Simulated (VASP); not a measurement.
# ScSi (R-3m) in VASP: reference runs

Reference runs on ScSi: the cell as given.

Everything below comes from runs of VASP 6.6.1. Logs are shortened: lines on timing, memory, paths and dates and some standing lists are left out, and cuts for length are marked.

## (1) Starting point

Symmetry: R-3m, No. 166, trigonal system. The conventional cell has a = 3.477 Å, b = 3.477 Å, c = 11.305 Å, α = 90.00°, β = 90.00°, γ = 120.00°. Sc (site symmetry -3m) has 6 Si at 2.75 Å as nearest neighbours. Si (site symmetry -3m) is surrounded by 6 Sc at 2.75 Å.

The cell was built by a generator and needn't be a form met in nature.

## (2) Single point, PBE

The input, INCAR:

```
PREC     = Accurate       # precision mode
ENCUT    = 520            # plane-wave cutoff, eV
EDIFF    = 1E-7           # SCF threshold, eV
ISMEAR   = -1             # smearing method
SIGMA    = 0.05           # smearing width, eV
LREAL    = F              # projectors in reciprocal space
LASPH    = T              # aspherical terms in the spheres
NELM     = 60             # most SCF steps
ALGO     = Normal         # electronic algorithm
ISIF     = 2              # what is computed and relaxed
LWAVE    = F              # write WAVECAR
LCHARG   = F              # write CHGCAR
GGA      = PE             # functional
NBANDS   = 14             # bands
```

The input, KPOINTS:

```
regular mesh
0
Gamma
  9 9 9
```

The input, POSCAR:

```
ScSi
1.0
    1.7383115600      1.0036146500      3.7684245500
   -1.7383115600      1.0036146500      3.7684245500
    0.0000000000     -2.0072292900      3.7684245500
Sc Si
1 1
Direct
    0.5000000000      0.5000000000      0.5000000000
    0.0000000000      0.0000000000      0.0000000000
```

Potentials or basis: VASP PAW PBE potentials, release 64 (Sc_sv, Si).

Run with:

```sh
cat potpaw_PBE.64/Sc_sv/POTCAR potpaw_PBE.64/Si/POTCAR > POTCAR
mpirun -np 1 vasp_std > vasp.out
```

OUTCAR:

```text
PREC = Accurate
   ENCUT = 520
   EDIFF = 1E-7
   ISMEAR = -1
   LREAL = F
   LASPH = T
   NELM = 60
   ISIF = 2
   GGA = PE

 ion  position               nearest neighbor table
   1  0.500  0.500  0.500-   2 2.75   2 2.75   2 2.75   2 2.75   2 2.75   2 2.75
   2  0.000  0.000  0.000-   1 2.75   1 2.75   1 2.75   1 2.75   1 2.75   1 2.75

  LATTYP: Found a trigonal (rhomboedric) cell.
 ALAT       =     4.2696595923
 COS(alpha) =     0.6684884000

  Lattice vectors:

 A1 = (   1.7383115600,   1.0036146500,   3.7684245500)
 A2 = (  -1.7383115600,   1.0036146500,   3.7684245500)
 A3 = (   0.0000000000,  -2.0072292900,   3.7684245500)

Analysis of symmetry for initial positions (statically):
=====================================================================
 Subroutine PRICEL returns:
 Original cell was already a primitive cell.

 Routine SETGRP: Setting up the symmetry group for a
 trigonal (rhombohedral) supercell.

 Subroutine GETGRP returns: Found 12 space group operations
 (whereof 12 operations were pure point group operations)
 out of a pool of 12 trial point group operations.

The static configuration has the point symmetry D_3d.

Analysis of symmetry for dynamics (positions and initial velocities):
=====================================================================
 Subroutine PRICEL returns:
 Original cell was already a primitive cell.

 Routine SETGRP: Setting up the symmetry group for a
 trigonal (rhombohedral) supercell.

 Subroutine GETGRP returns: Found 12 space group operations
 (whereof 12 operations were pure point group operations)
 out of a pool of 12 trial point group operations.

The dynamic configuration has the point symmetry D_3d.

 Subroutine INISYM returns: Found 12 space group operations
 (whereof 12 operations are pure point group operations),
 and found     1 'primitive' translations

----------------------------------------------------------------------------------------

                                     Primitive cell

  volume of cell :      39.4462

  direct lattice vectors                    reciprocal lattice vectors
     1.738311560  1.003614650  3.768424550     0.287635434  0.166066395  0.088454294
    -1.738311560  1.003614650  3.768424550    -0.287635434  0.166066395  0.088454294
     0.000000000 -2.007229290  3.768424550     0.000000000 -0.332132791  0.088454294

  length of vectors
     4.269659592  4.269659592  4.269659590     0.343709692  0.343709692  0.343709693

  position of ions in fractional coordinates (direct lattice)
     0.500000000  0.500000000  0.500000000
     0.000000000  0.000000000  0.000000000

  ion indices of the primitive-cell ions
   primitive index   ion index
                 1           1
                 2           2

----------------------------------------------------------------------------------------

 KPOINTS: regular mesh

Automatic generation of k-mesh.
 Grid dimensions read from file:
 generate k-points for:    9    9    9

 Generating k-lattice:

  Cartesian coordinates                     Fractional coordinates (reciprocal lattice)
     0.031959493  0.018451822  0.009828255     0.111111111  0.000000000  0.000000000
    -0.031959493  0.018451822  0.009828255     0.000000000  0.111111111  0.000000000
     0.000000000 -0.036903643  0.009828255     0.000000000  0.000000000  0.111111111

  Length of vectors
     0.038189966  0.038189966  0.038189966

  Shift w.r.t. Gamma in fractional coordinates (k-lattice)
     0.000000000  0.000000000  0.000000000

 Subroutine IBZKPT returns following result:
 ===========================================

 Found     85 irreducible k-points:

 Following reciprocal coordinates:
            Coordinates               Weight
  0.000000  0.000000  0.000000      1.000000
  0.111111 -0.000000  0.000000      6.000000
  0.222222 -0.000000  0.000000      6.000000
  0.333333 -0.000000  0.000000      6.000000
  0.444444 -0.000000  0.000000      6.000000
  0.111111  0.111111  0.000000      6.000000
[... 16 lines left out ...]
 -0.333333  0.333333  0.000000      6.000000
  0.444444  0.444444  0.000000      6.000000
 [... further k-points ...]
   k-points           NKPTS =     85   k-points in BZ     NKDIM =     85   number of bands    NBANDS=     14
   number of dos      NEDOS =    301   number of ions     NIONS =      2
   total plane-waves  NPLWV =  32768
   dimension x,y,z NGX =    32 NGY =   32 NGZ =   32
   dimension x,y,z NGXF=    64 NGYF=   64 NGZF=   64
   ions per type =               1   1
   NGX,Y,Z   is equivalent  to a cutoff of  12.46, 12.46, 12.46 a.u.
   NGXF,Y,Z  is equivalent  to a cutoff of  24.92, 24.92, 24.92 a.u.
 SYSTEM =  unknown system
   PREC   = accura    normal or accurate (medium, high low for compatibility)
   ISTART =      0    job   : 0-new  1-cont  2-samecut
   ICHARG =      2    charge: 1-file 2-atom 10-const
   ISPIN  =      1    spin polarized calculation?
   LNONCOLLINEAR =      F non collinear calculations
   LSORBIT =      F    spin-orbit coupling
   LASPH  =      T    aspherical Exc in radial PAW
   ENCUT  =  520.0 eV  38.22 Ry    6.18 a.u.   7.94  7.94  7.94*2*pi/ulx,y,z
   NELM   =     60;   NELMIN=  2; NELMDL= -5     # of ELM steps
   EDIFF  = 0.1E-06   stopping-criterion for ELM
   LREAL  =      F    real-space projection
   EDIFFG = 0.1E-05   stopping-criterion for IOM
   NSW    =      0    number of steps for IOM
   IBRION =     -1    ionic relax: 0-MD 1-quasi-New 2-CG
   NFREE  =      0    steps in history (QN), initial steepest desc. (CG)
   ISIF   =      2    stress and relaxation
   ISYM   =      2    0-nonsym 1-usesym 2-fastsym
   POTIM  = 0.5000    time-step for ionic-motion
   TEBEG  =    0.0;   TEEND  =   0.0 temperature during run
   PSTRESS=    0.0 pullay stress
   NELECT =      15.0000    total number of electrons
   NUPDOWN=      -1.0000    fix difference up-down
   EMIN   =  10.00;   EMAX   =-10.00  energy-range for DOS
   EFERMI =   0.00;   METHOD = LEGACY
   ISMEAR =    -1;   SIGMA  =   0.05  broadening in eV -4-tet -1-fermi 0-gaus
   EFERMI_NEDOS =   21; number of points for ismear=-14 and -15
   IALGO  =     38    algorithm
   IMIX   =      4    mixing-type and parameters
     AMIX     =   0.40;   BMIX     =  1.00
     AMIX_MAG =   1.60;   BMIX_MAG =  1.00
  volume/ion in A,a.u.               =      19.72       133.10
  Fermi-wavevector in a.u.,A,eV,Ry     =   1.186051  2.241311 19.139546  1.406717
  Thomas-Fermi vector in A             =   2.322232
   LORBIT       =      0    0 simple, 1 ext, 2 COOP (PROOUT), +10 PAW based schemes
   GGA     = PE    functional components
   LHFCALC =     F    Hartree Fock is set to
   AEXX    =    0.0000 exact exchange contribution
   IVDW    =     0    specifies the selected vdW correction
   LEPSILON=     F    determine dielectric tensor
   LRPA    =     F    only Hartree local field effects (RPA)
 non-spin polarized calculation
  energy-cutoff  :      520.00
  volume of cell :       39.45
 maximum number of plane-waves:      1091
   NGX = 15   NGY = 15   NGZ = 15

 number of electron      15.0000001 magnetization

 Free energy of the ion-electron system (eV)
  ---------------------------------------------------
  ext. energy  EPLUGINS =         0.00000000
  ---------------------------------------------------
  free energy    TOTEN  =       -12.54642358 eV

  energy without entropy =      -12.53297954  energy(sigma->0) =      -12.53970156

 E-fermi :   5.4367     XC(G=0): -10.3163

 val. band max:        5.4305069814   @ k =  -0.4444   0.4444   0.4444
 cond. band min:       5.4380251899   @ k =  -0.3333   0.1111   0.1111
 fundamental gap:      0.0075182085
 Fermi energy:         5.4366667676

 k-point     1 :       0.0000    0.0000    0.0000
  band No.  band energies     occupation
      1     -43.7645      2.00000
      2     -22.4308      2.00000
      3     -22.3189      2.00000
      4     -22.3189      2.00000
      5      -3.9864      2.00000
      6       5.1258      1.99602
      7       5.7237      0.00640
      8       6.9318      0.00000
      9       6.9318      0.00000
     10       7.4740      0.00000
     11       7.4740      0.00000
     12       9.4059      0.00000
     13       9.4059      0.00000
     14      12.9440      0.00000

 k-point     2 :       0.1111   -0.0000    0.0000
  band No.  band energies     occupation
      1     -43.7622      2.00000
      2     -22.4289      2.00000
      3     -22.3407      2.00000
      4     -22.3237      2.00000
      5      -3.7730      2.00000
      6       4.9131      1.99994
      7       5.6157      0.05416
      8       6.6480      0.00000
      9       6.9300      0.00000
     10       7.1540      0.00000
     11       7.6027      0.00000
     12       9.1389      0.00000
     13       9.9550      0.00000
     14      13.1918      0.00000

 k-point     3 :       0.2222   -0.0000    0.0000
  band No.  band energies     occupation
      1     -43.7564      2.00000
      2     -22.4248      2.00000
      3     -22.3947      2.00000
      4     -22.3358      2.00000
      5      -3.1530      2.00000
      6       4.2793      2.00000
      7       4.9430      1.99990
      8       6.1814      0.00000
      9       6.2288      0.00000
     10       7.6275      0.00000
     11       7.6655      0.00000
     12       9.7455      0.00000
     13      10.8360      0.00000
     14      13.0081      0.00000
[... 324 lines left out ...]
 k-point    23 :      -0.3333    0.3333    0.0000
  band No.  band energies     occupation
      1     -43.7423      2.00000
      2     -22.4466      2.00000
      3     -22.4430      2.00000
      4     -22.4152      2.00000
      5      -0.6843      2.00000
      6       2.5400      2.00000
      7       3.1396      2.00000
      8       4.0083      2.00000
      9       7.0784      0.00000
     10       8.2557      0.00000
     11       8.6179      0.00000
     12       9.2189      0.00000
     13      10.4268      0.00000
     14      11.9653      0.00000

 k-point    24 :       0.4444    0.4444    0.0000
  band No.  band energies     occupation
      1     -43.7450      2.00000
      2     -22.4907      2.00000
      3     -22.4261      2.00000
      4     -22.3628      2.00000
      5      -1.4191      2.00000
      6       2.4672      2.00000
      7       4.6834      2.00000
      8       4.9836      1.99977
      9       7.0867      0.00000
     10       7.5503      0.00000
     11       7.6362      0.00000
     12       9.0995      0.00000
     13       9.8850      0.00000
     14      11.2428      0.00000

 [... further k-points ...]
[... 5 lines left out ...]
  --------------------------------------------------------------------------------------
  -------------------------------------------------------------------------------------
  Total       -0.1087696     -0.1087696      0.0480780      0.0000000      0.0000000     -0.0000000
  in kB       -4.4178660     -4.4178660      1.9527701      0.0000000      0.0000000     -0.0000000
  external PRESSURE =      -2.2943207 kB  Pullay stress =       0.0000000 kB

 VOLUME and BASIS-vectors are now :
 -----------------------------------------------------------------------------
  energy-cutoff  :      520.00
  volume of cell :       39.45
      direct lattice vectors                 reciprocal lattice vectors
     1.738311560  1.003614650  3.768424550     0.287635434  0.166066395  0.088454294
    -1.738311560  1.003614650  3.768424550    -0.287635434  0.166066395  0.088454294
     0.000000000 -2.007229290  3.768424550     0.000000000 -0.332132791  0.088454294

 POSITION                                       TOTAL-FORCE (eV/Angst)
 -----------------------------------------------------------------------------------
      0.00000      0.00000      5.65264         0.000000      0.000000      0.000000
      0.00000      0.00000      0.00000         0.000000     -0.000000     -0.000000
 -----------------------------------------------------------------------------------
    total drift:                               -0.000000      0.000000      0.000000

  FREE ENERGIE OF THE ION-ELECTRON SYSTEM (eV)
  ---------------------------------------------------
  free  energy   TOTEN  =       -12.5464235753 eV

  energy  without entropy=      -12.5329795433  energy(sigma->0) =      -12.53970156
```

Wall time 54 s (1 thread of AMD EPYC 7R43 (Zen 3), shared host); peak memory 0.15 GiB.

What came out:

| Quantity | Value |
| --- | --- |
| Free energy | -12.5464 eV |
| Pressure | -0.2 GPa |
| Band gap on the k mesh | none (metal or under the smearing width) |

Levels at points of the mesh, in eV from the Fermi level:
| k point | band 4 | band 5 | band 6 | band 7 | band 8 | band 9 | band 10 | band 11 |
| --- | --- | --- | --- | --- | --- | --- | --- | --- |
| (0.00, 0.00, 0.00) | -27.76 | -9.42 | -0.31 | 0.29 | 1.50 | 1.50 | 2.04 | 2.04 |
